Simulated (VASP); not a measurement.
# ScF$_{3}$ in VASP 6.6.1, single-point calculation

INCAR

```
ENCUT = 520
SIGMA = 0.02
ISIF = 2
LWAVE = .FALSE.
NSW = 0
LREAL = .FALSE.
EDIFF = 1E-7
GGA = PE
LASPH = .FALSE.
PREC = Accurate
NBANDS = 24
NELM = 60
LCHARG = .FALSE.
ISMEAR = -1
IBRION = -1
```

KPOINTS

```
KPOINTS created by Atomic Simulation Environment
0
Gamma
6 6 6
0 0 0
```

POSCAR

```
Sc F
 1.0000000000000000
     4.0583672708999998    0.0000000000000000    0.0000000000000000
     0.0000000000000000    4.0297560033000002    0.0000000000000000
     0.0000000000000000    0.0000000000000000    4.0297560033000002
 Sc  F
   1   3
Cartesian
  0.0000000000000000  0.0000000000000000  0.0000000000000000
  2.0291836354499999  0.0000000000000000  0.0000000000000000
  0.0000000000000000  2.0148780016500001  0.0000000000000000
  0.0000000000000000  0.0000000000000000  2.0148780016500001
```

The recommended PBE PAW datasets give the neutral cell 32 valence electrons.

Command

```
mpirun -np 1 vasp_std
```

**Question.** Predict the outcome of this run.

**Answer.** It converged. Results: gap between bands v and c on the k mesh 6.20 eV; least direct gap on the k mesh 6.70 eV; pressure 2.1 GPa. Band v is the last that the valence electrons fill when counted band by band, and c is the next.

OSZICAR

```
N       E                     dE             d eps       ncg     rms          rms(c)
DAV:   1     0.397512569185E+03    0.39751E+03   -0.15364E+04  1920   0.136E+03
DAV:   2     0.146119613196E+01   -0.39605E+03   -0.37603E+03  2504   0.422E+02
DAV:   3    -0.313743986577E+02   -0.32836E+02   -0.32474E+02  2600   0.145E+02
DAV:   4    -0.322405145528E+02   -0.86612E+00   -0.86566E+00  2200   0.234E+01
DAV:   5    -0.322704803214E+02   -0.29966E-01   -0.29965E-01  2704   0.451E+00    0.160E+01
DAV:   6    -0.276128582895E+02    0.46576E+01   -0.13127E+01  2848   0.469E+01    0.682E+00
DAV:   7    -0.275640936709E+02    0.48765E-01   -0.86796E-01  2400   0.697E+00    0.397E+00
DAV:   8    -0.275429181979E+02    0.21175E-01   -0.28059E-01  2776   0.522E+00    0.821E-01
DAV:   9    -0.275510964418E+02   -0.81782E-02   -0.22641E-01  2728   0.340E+00    0.118E+00
DAV:  10    -0.275338369943E+02    0.17259E-01   -0.71942E-02  2640   0.254E+00    0.168E-01
DAV:  11    -0.275339901139E+02   -0.15312E-03   -0.21281E-03  2576   0.751E-01    0.104E-01
DAV:  12    -0.275338568009E+02    0.13331E-03   -0.18040E-04  2384   0.262E-01    0.949E-03
DAV:  13    -0.275338597369E+02   -0.29360E-05   -0.32008E-05  2664   0.519E-02    0.119E-02
DAV:  14    -0.275338585494E+02    0.11875E-05   -0.73447E-06  2632   0.224E-02    0.890E-04
DAV:  15    -0.275338589149E+02   -0.36544E-06   -0.98152E-08  1544   0.347E-03    0.104E-03
DAV:  16    -0.275338588961E+02    0.18802E-07   -0.61402E-08  1504   0.565E-03
   1 F= -.27533859E+02 E0= -.27533859E+02  d E =-.114129E-12
```

Standard output (part)

```
POSCAR found type information on POSCAR ScF
 POSCAR found :  2 types and       4 ions
 LDA part: xc-table for (Slater+PW92), standard interpolation
 POSCAR, INCAR and KPOINTS ok, starting setup
 WAVECAR not read
 entering main loop
```

On sound settings PBE gives a gap of 6.20 eV on its mesh and a pressure of 2.1 GPa for the intended cell.

Timing: the VASP run behind this (4 atoms in its input) needed 44 s on one MPI rank of Intel Xeon Platinum 8488C. The host was shared, so the time is rough.
